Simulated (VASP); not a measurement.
# NbAu2 (P6/mmm) in VASP: notebook

Runs on NbAu2. Level: PBEsol. Tasks: single point, relaxation of cell and atoms.

Program: VASP 6.6.1. These are calculated values, not measurements. Logs are shortened: lines on timing, memory, paths and dates and some standing lists are left out, and cuts for length are marked.

### 1 The cell of the first run

The structure is hexagonal, space group P6/mmm (No. 191). Conventional cell: a = 4.622 Å, b = 4.622 Å, c = 2.728 Å, α = 90.00°, β = 90.00°, γ = 120.00°. Nb (site symmetry 6/mmm) has 2 Nb at 2.73 Å and 12 Au at 3.00 Å within 3.6 Å. Au (site symmetry -6m2) has 5 Au at 2.67 to 2.73 Å and 6 Nb at 3.00 Å within 3.5 Å.

### 2 Single point, PBEsol

Input file INCAR:

```
ALGO = Normal
EDIFF = 1E-7
ENCUT = 520
GGA = PS
ISIF = 2
ISMEAR = 0
LASPH = T
LCHARG = F
LREAL = F
LWAVE = F
NBANDS = 24
NELM = 100
PREC = Accurate
SIGMA = 0.1
```

Input file KPOINTS:

```
k-points
0
Gamma
  12 12 16
```

Input file POSCAR:

```
NbAu2
1.0
    4.6215351599      0.0000000000      0.0000000000
   -2.3107675800      4.0023668530      0.0000000000
    0.0000000000      0.0000000000      2.7282413887
Nb Au
1 2
Direct
    0.0000000000      0.0000000000      0.0000000000
    0.3333333333      0.6666666667      0.5000000000
    0.6666666667      0.3333333333      0.5000000000
```

Potentials or basis: VASP PAW PBE potentials, release 64 (Nb_sv, Au).

The run is started by

```
$ cat potpaw_PBE.64/Nb_sv/POTCAR potpaw_PBE.64/Au/POTCAR > POTCAR
$ mpirun -np 1 vasp_std > vasp.out
```

OUTCAR:

```text
EDIFF = 1E-7
   ENCUT = 520
   GGA = PS
   ISIF = 2
   ISMEAR = 0
   LASPH = T
   LREAL = F
   NELM = 100
   PREC = Accurate

 ion  position               nearest neighbor table
   1  0.000  0.000  0.000-   2 3.00   3 3.00   2 3.00   3 3.00   3 3.00   3 3.00   2 3.00   2 3.00
                             3 3.00   3 3.00   2 3.00   2 3.00
   2  0.333  0.667  0.500-   3 2.67   3 2.67   3 2.67   1 3.00   1 3.00   1 3.00   1 3.00   1 3.00
                             1 3.00
   3  0.667  0.333  0.500-   2 2.67   2 2.67   2 2.67   1 3.00   1 3.00   1 3.00   1 3.00   1 3.00
                             1 3.00

  LATTYP: Found a hexagonal cell.
 ALAT       =     4.6215351599
 C/A-ratio  =     0.5903322801

  Lattice vectors:

 A1 = (   4.6215351599,   0.0000000000,   0.0000000000)
 A2 = (  -2.3107675800,   4.0023668530,   0.0000000000)
 A3 = (   0.0000000000,   0.0000000000,   2.7282413887)

Analysis of symmetry for initial positions (statically):
=====================================================================
 Subroutine PRICEL returns:
 Original cell was already a primitive cell.

 Routine SETGRP: Setting up the symmetry group for a
 hexagonal supercell.

 Subroutine GETGRP returns: Found 24 space group operations
 (whereof 24 operations were pure point group operations)
 out of a pool of 24 trial point group operations.

The static configuration has the point symmetry D_6h.

Analysis of symmetry for dynamics (positions and initial velocities):
=====================================================================
 Subroutine PRICEL returns:
 Original cell was already a primitive cell.

 Routine SETGRP: Setting up the symmetry group for a
 hexagonal supercell.

 Subroutine GETGRP returns: Found 24 space group operations
 (whereof 24 operations were pure point group operations)
 out of a pool of 24 trial point group operations.

The dynamic configuration has the point symmetry D_6h.

 Subroutine INISYM returns: Found 24 space group operations
 (whereof 24 operations are pure point group operations),
 and found     1 'primitive' translations

----------------------------------------------------------------------------------------

                                     Primitive cell

  volume of cell :      50.4645

  direct lattice vectors                    reciprocal lattice vectors
     4.621535160  0.000000000  0.000000000     0.216378317  0.124926080  0.000000000
    -2.310767580  4.002366853  0.000000000     0.000000000  0.249852159  0.000000000
     0.000000000  0.000000000  2.728241389     0.000000000  0.000000000  0.366536482

  length of vectors
     4.621535160  4.621535160  2.728241389     0.249852159  0.249852159  0.366536482

  position of ions in fractional coordinates (direct lattice)
     0.000000000  0.000000000  0.000000000
     0.333333333  0.666666667  0.500000000
     0.666666667  0.333333333  0.500000000

  ion indices of the primitive-cell ions
   primitive index   ion index
                 1           1
                 2           2
                 3           3

----------------------------------------------------------------------------------------

 KPOINTS: k-points

Automatic generation of k-mesh.
 Grid dimensions read from file:
 generate k-points for:   12   12   16

 Generating k-lattice:

  Cartesian coordinates                     Fractional coordinates (reciprocal lattice)
     0.018031526  0.010410507  0.000000000     0.083333333  0.000000000  0.000000000
     0.000000000  0.020821013  0.000000000     0.000000000  0.083333333  0.000000000
     0.000000000  0.000000000  0.022908530     0.000000000  0.000000000  0.062500000

  Length of vectors
     0.020821013  0.020821013  0.022908530

  Shift w.r.t. Gamma in fractional coordinates (k-lattice)
     0.000000000  0.000000000  0.000000000

 Subroutine IBZKPT returns following result:
 ===========================================

 Found    171 irreducible k-points:

 Following reciprocal coordinates:
            Coordinates               Weight
  0.000000  0.000000  0.000000      1.000000
  0.083333  0.000000  0.000000      6.000000
  0.166667 -0.000000  0.000000      6.000000
  0.250000  0.000000  0.000000      6.000000
  0.333333  0.000000  0.000000      6.000000
  0.416667  0.000000  0.000000      6.000000
[... 16 lines left out ...]
  0.250000  0.000000  0.062500     12.000000
  0.333333  0.000000  0.062500     12.000000
 [... further k-points ...]
   k-points           NKPTS =    171   k-points in BZ     NKDIM =    171   number of bands    NBANDS=     24
   number of dos      NEDOS =    301   number of ions     NIONS =      3
   total plane-waves  NPLWV =  25920
   dimension x,y,z NGX =    36 NGY =   36 NGZ =   20
   dimension x,y,z NGXF=    72 NGYF=   72 NGZF=   40
   ions per type =               1   2
   NGX,Y,Z   is equivalent  to a cutoff of  12.95, 12.95, 12.19 a.u.
   NGXF,Y,Z  is equivalent  to a cutoff of  25.90, 25.90, 24.37 a.u.
 SYSTEM =  unknown system
   PREC   = accura    normal or accurate (medium, high low for compatibility)
   ISTART =      0    job   : 0-new  1-cont  2-samecut
   ICHARG =      2    charge: 1-file 2-atom 10-const
   ISPIN  =      1    spin polarized calculation?
   LNONCOLLINEAR =      F non collinear calculations
   LSORBIT =      F    spin-orbit coupling
   LASPH  =      T    aspherical Exc in radial PAW
   ENCUT  =  520.0 eV  38.22 Ry    6.18 a.u.   8.59  8.59  5.07*2*pi/ulx,y,z
   NELM   =    100;   NELMIN=  2; NELMDL= -5     # of ELM steps
   EDIFF  = 0.1E-06   stopping-criterion for ELM
   LREAL  =      F    real-space projection
   EDIFFG = 0.1E-05   stopping-criterion for IOM
   NSW    =      0    number of steps for IOM
   IBRION =     -1    ionic relax: 0-MD 1-quasi-New 2-CG
   NFREE  =      0    steps in history (QN), initial steepest desc. (CG)
   ISIF   =      2    stress and relaxation
   ISYM   =      2    0-nonsym 1-usesym 2-fastsym
   POTIM  = 0.5000    time-step for ionic-motion
   TEBEG  =    0.0;   TEEND  =   0.0 temperature during run
   PSTRESS=    0.0 pullay stress
   NELECT =      35.0000    total number of electrons
   NUPDOWN=      -1.0000    fix difference up-down
   EMIN   =  10.00;   EMAX   =-10.00  energy-range for DOS
   EFERMI =   0.00;   METHOD = LEGACY
   ISMEAR =     0;   SIGMA  =   0.10  broadening in eV -4-tet -1-fermi 0-gaus
   EFERMI_NEDOS =   21; number of points for ismear=-14 and -15
   IALGO  =     38    algorithm
   IMIX   =      4    mixing-type and parameters
     AMIX     =   0.40;   BMIX     =  1.00
     AMIX_MAG =   1.60;   BMIX_MAG =  1.00
  volume/ion in A,a.u.               =      16.82       113.52
  Fermi-wavevector in a.u.,A,eV,Ry     =   1.449113  2.738426 28.571254  2.099928
  Thomas-Fermi vector in A             =   2.566877
   LORBIT       =      0    0 simple, 1 ext, 2 COOP (PROOUT), +10 PAW based schemes
   GGA     = PS    functional components
   LHFCALC =     F    Hartree Fock is set to
   AEXX    =    0.0000 exact exchange contribution
   IVDW    =     0    specifies the selected vdW correction
   LEPSILON=     F    determine dielectric tensor
   LRPA    =     F    only Hartree local field effects (RPA)
 non-spin polarized calculation
 Gauss-broadening in eV      SIGMA  =   0.10
  energy-cutoff  :      520.00
  volume of cell :       50.46
 maximum number of plane-waves:      1384
 NGX is ok and might be reduce to    36
   NGX = 17   NGY = 17   NGZ = 11

 number of electron      34.9999993 magnetization

 Free energy of the ion-electron system (eV)
  ---------------------------------------------------
  ext. energy  EPLUGINS =         0.00000000
  ---------------------------------------------------
  free energy    TOTEN  =       -19.40210607 eV

  energy without entropy =      -19.39615890  energy(sigma->0) =      -19.39913249

 E-fermi :  11.2062     XC(G=0): -12.9935

 val. band max:       11.2014485007   @ k =   0.0833   0.0000   0.2500
 cond. band min:      11.2089132047   @ k =   0.4167   0.0833   0.5000
 fundamental gap:      0.0074647040
 Fermi energy:        11.2061962262

 k-point     1 :       0.0000    0.0000    0.0000
  band No.  band energies     occupation
      1     -44.3872      2.00000
      2     -20.5383      2.00000
      3     -20.5383      2.00000
      4     -19.5705      2.00000
      5       1.2603      2.00000
      6       3.7567      2.00000
[... 16 lines left out ...]
     23      17.1943      0.00000
     24      18.6086      0.00000

 k-point     2 :       0.0833    0.0000    0.0000
  band No.  band energies     occupation
      1     -44.3872      2.00000
      2     -20.5392      2.00000
      3     -20.5383      2.00000
      4     -19.5706      2.00000
      5       1.3452      2.00000
      6       3.7827      2.00000
[... 16 lines left out ...]
     23      16.4955      0.00000
     24      18.8131      0.00000

 k-point     3 :       0.1667   -0.0000    0.0000
  band No.  band energies     occupation
      1     -44.3871      2.00000
      2     -20.5416      2.00000
      3     -20.5383      2.00000
      4     -19.5707      2.00000
      5       1.5914      2.00000
      6       3.8595      2.00000
[... 16 lines left out ...]
     23      15.3935      0.00000
     24      19.0539      0.00000
[... 514 lines left out ...]
 k-point    23 :       0.2500    0.0000    0.0625
  band No.  band energies     occupation
      1     -44.3806      2.00000
      2     -20.5384      2.00000
      3     -20.5321      2.00000
      4     -19.6254      2.00000
      5       2.0740      2.00000
      6       4.0526      2.00000
[... 16 lines left out ...]
     23      15.7242      0.00000
     24      19.5287      0.00000

 k-point    24 :       0.3333    0.0000    0.0625
  band No.  band energies     occupation
      1     -44.3804      2.00000
      2     -20.5414      2.00000
      3     -20.5321      2.00000
      4     -19.6255      2.00000
      5       2.5359      2.00000
      6       3.8558      2.00000
[... 16 lines left out ...]
     23      16.3747      0.00000
     24      20.3247      0.00000

 [... further k-points ...]

------------------------ aborting loop because EDIFF is reached ----------------------------------------

  FORCE on cell =-STRESS in cart. coord.  units (eV):
  Direction    XX          YY          ZZ          XY          YZ          ZX
  --------------------------------------------------------------------------------------
  -------------------------------------------------------------------------------------
  Total       -0.1568526     -0.1568526     -0.1287776      0.0000000      0.0000000      0.0000000
  in kB       -4.9798526     -4.9798526     -4.0885098      0.0000000      0.0000000      0.0000000
  external PRESSURE =      -4.6827384 kB  Pullay stress =       0.0000000 kB

 VOLUME and BASIS-vectors are now :
 -----------------------------------------------------------------------------
  energy-cutoff  :      520.00
  volume of cell :       50.46
      direct lattice vectors                 reciprocal lattice vectors
     4.621535160  0.000000000  0.000000000     0.216378317  0.124926080  0.000000000
    -2.310767580  4.002366853  0.000000000     0.000000000  0.249852159  0.000000000
     0.000000000  0.000000000  2.728241389     0.000000000  0.000000000  0.366536482

 POSITION                                       TOTAL-FORCE (eV/Angst)
 -----------------------------------------------------------------------------------
      0.00000      0.00000      0.00000         0.000000      0.000000      0.000000
     -0.00000      2.66824      1.36412         0.000000     -0.000000     -0.000000
      2.31077      1.33412      1.36412        -0.000000     -0.000000      0.000000
 -----------------------------------------------------------------------------------
    total drift:                                0.000000      0.000000     -0.000000

  FREE ENERGIE OF THE ION-ELECTRON SYSTEM (eV)
  ---------------------------------------------------
  free  energy   TOTEN  =       -19.4021060663 eV

  energy  without entropy=      -19.3961589043  energy(sigma->0) =      -19.39913249
```

Wall time 1.7 min (1 thread of AMD EPYC 9R45 (Zen 5), shared host); peak memory 0.29 GiB.

Results:

```
Free energy            : -19.4021 eV
Pressure               : -0.5 GPa
Band gap on the k mesh : zero (an odd number of electrons rules out a gap without spin polarisation)
```

Stress tensor (GPa, compression positive):
```
-0.50  0.00  0.00
 0.00 -0.50  0.00
 0.00  0.00 -0.41
```

Caveat: the PAW data sets were made with another functional, which shifts forces and pressure a little; spin-orbit coupling is left out, which moves the levels of the heavy elements.

### 3 Relaxation of cell and atoms, PBEsol

This run uses another cell than the first one, of 16.69 Å³/atom.

Input file INCAR:

```
SYSTEM = NbAu2
ALGO = Normal ; EDIFF = 1E-7
EDIFFG = -0.005 ; ENCUT = 600
GGA = PS ; IBRION = 2
ISIF = 3 ; ISMEAR = 0
LASPH = .TRUE. ; LCHARG = .FALSE.
LREAL = .FALSE. ; LWAVE = .FALSE.
NELM = 100 ; NSW = 100
PREC = Accurate ; SIGMA = 0.1
```

Input file KPOINTS:

```
k-points
0
G
  12 12 16
  0 0 0
```

Input file POSCAR:

```
NbAu2
1.0
    4.6100000000      0.0000000000      0.0000000000
   -2.3050000000      3.9923771114      0.0000000000
    0.0000000000      0.0000000000      2.7200000000
Nb Au
1 2
Direct
    0.0000000000      0.0000000000      0.0000000000
    0.3333333333      0.6666666667      0.5000000000
    0.6666666667      0.3333333333      0.5000000000
```

Potentials or basis: VASP PAW PBE potentials, release 64 (Nb_sv, Au).

The run is started by

```
$ cat potpaw_PBE.64/Nb_sv/POTCAR potpaw_PBE.64/Au/POTCAR > POTCAR
$ mpirun -np 1 vasp_std > vasp.out
```

OUTCAR:

```text
SYSTEM = NbAu2
   EDIFF = 1E-7
   EDIFFG = -0.005
   ENCUT = 600
   GGA = PS
   IBRION = 2
   ISIF = 3
   ISMEAR = 0
   LASPH = .TRUE.
   LREAL = .FALSE.
   NELM = 100
   NSW = 100
   PREC = Accurate

 ion  position               nearest neighbor table
   1  0.000  0.000  0.000-   2 2.99   3 2.99   2 2.99   3 2.99   2 2.99   2 2.99   3 2.99   3 2.99
                             3 2.99   3 2.99   2 2.99   2 2.99
   2  0.333  0.667  0.500-   3 2.66   3 2.66   3 2.66   1 2.99   1 2.99   1 2.99   1 2.99   1 2.99
                             1 2.99
   3  0.667  0.333  0.500-   2 2.66   2 2.66   2 2.66   1 2.99   1 2.99   1 2.99   1 2.99   1 2.99
                             1 2.99

  LATTYP: Found a hexagonal cell.
 ALAT       =     4.6100000000
 C/A-ratio  =     0.5900216920

  Lattice vectors:

 A1 = (   4.6100000000,   0.0000000000,   0.0000000000)
 A2 = (  -2.3050000000,   3.9923771114,   0.0000000000)
[... 293 lines left out ...]
 Free energy of the ion-electron system (eV)
  ---------------------------------------------------
  ext. energy  EPLUGINS =         0.00000000
  ---------------------------------------------------
  free energy    TOTEN  =       -19.40184553 eV

  energy without entropy =      -19.39591734  energy(sigma->0) =      -19.39888144

 E-fermi :  11.2386     XC(G=0): -13.0044

 val. band max:       11.2375521327   @ k =   0.4167   0.0833   0.5000
 cond. band min:      11.2524979889   @ k =   0.0833   0.0833   0.2500
 fundamental gap:      0.0149458563
 Fermi energy:        11.2385597856

 k-point     1 :       0.0000    0.0000    0.0000
  band No.  band energies     occupation
      1     -44.3535      2.00000
      2     -20.5055      2.00000
      3     -20.5055      2.00000
      4     -19.5361      2.00000
      5       1.2751      2.00000
      6       3.7727      2.00000
[... 565 lines left out ...]
     20      13.0395      0.00000
     21      13.6424      0.00000

 [... further k-points ...]
[... 5 lines left out ...]
  --------------------------------------------------------------------------------------
  -------------------------------------------------------------------------------------
  Total        0.0039537      0.0039537     -0.0091359      0.0000000     -0.0000000      0.0000000
  in kB        0.1257629      0.1257629     -0.2906070      0.0000000     -0.0000000      0.0000000
  external PRESSURE =      -0.0130271 kB  Pullay stress =       0.0000000 kB
[... 18 lines left out ...]
  FREE ENERGIE OF THE ION-ELECTRON SYSTEM (eV)
  ---------------------------------------------------
  free  energy   TOTEN  =       -19.4018455300 eV

  energy  without entropy=      -19.3959173433  energy(sigma->0) =      -19.39888144

 reached required accuracy - stopping structural energy minimisation
```

CONTCAR:

```text
NbAu2
   1.00000000000000
     4.6178797429626135    0.0000000000000000    0.0000000000000000
    -2.3089398714813067    3.9992011689806772   -0.0000000000000000
     0.0000000000000000    0.0000000000000000    2.7273589290276310
  Nb              Au
     1     2
Direct
     0.0000000000000000    0.0000000000000000    0.0000000000000000
     0.3333333332999970    0.6666666667000030    0.5000000000000000
     0.6666666667000030    0.3333333332999970    0.5000000000000000

  0.00000000E+00  0.00000000E+00  0.00000000E+00
  0.00000000E+00  0.00000000E+00  0.00000000E+00
  0.00000000E+00  0.00000000E+00  0.00000000E+00
```

It took 6.3 min on 1 thread of AMD EPYC 9R45 (Zen 5), shared host; peak memory 0.33 GiB.

Results:

- Free energy: -19.4018 eV
- Relaxed volume: 16.79 Å³/atom
- Relaxed cell: a = 4.618 Å, b = 4.618 Å, c = 2.727 Å, α = 90.00°, β = 90.00°, γ = 120.00°
- Space group after relaxing (to 0.1 Å): P6/mmm (No. 191)
- Energy gained by relaxing: 0.4 meV/atom
- Ionic steps: 4
- Pressure after relaxing: 0.0 GPa
- Band gap on the k mesh: zero (an odd number of electrons rules out a gap without spin polarisation)

Step by step:
```
step  energy change (eV)  largest force (eV/Å)  pressure (GPa)  volume (Å³)
   1              0.0000                0.0000            1.29        50.06
   2              0.0044                0.0000           -2.65        51.04
   3             -0.0012                0.0000           -0.01        50.37
   4             -0.0012                0.0000            0.00        50.37
```

Final structure:
```
Nb Au
1.0
     4.61788    0.00000    0.00000
    -2.30894    3.99920    0.00000
     0.00000    0.00000    2.72736
Nb Au
1 2
Cartesian
  0.0000 0.0000 0.0000
  0.0000 2.6661 1.3637
  2.3089 1.3331 1.3637
```

Levels at points of the mesh, in eV from the Fermi level:
```
           k point  band 15  band 16  band 17  band 18  band 19  band 20  band 21
(0.00, 0.00, 0.00)    -3.40    -2.49    -2.26    -2.26     2.74     2.75     2.75
(0.50, 0.00, 0.00)    -3.13    -2.88    -2.34    -0.79     0.53     0.66     2.41
(0.00, 0.00, 0.50)    -1.90     0.09     0.09     0.36     1.65     1.65     5.51
(0.50, 0.00, 0.50)    -2.52    -1.08    -1.03     0.38     0.85     1.22     2.57
```

Caveat: the PAW data sets were made with another functional, which shifts forces and pressure a little; spin-orbit coupling is left out, which moves the levels of the heavy elements.

(Part 1 of 2 ends here.)
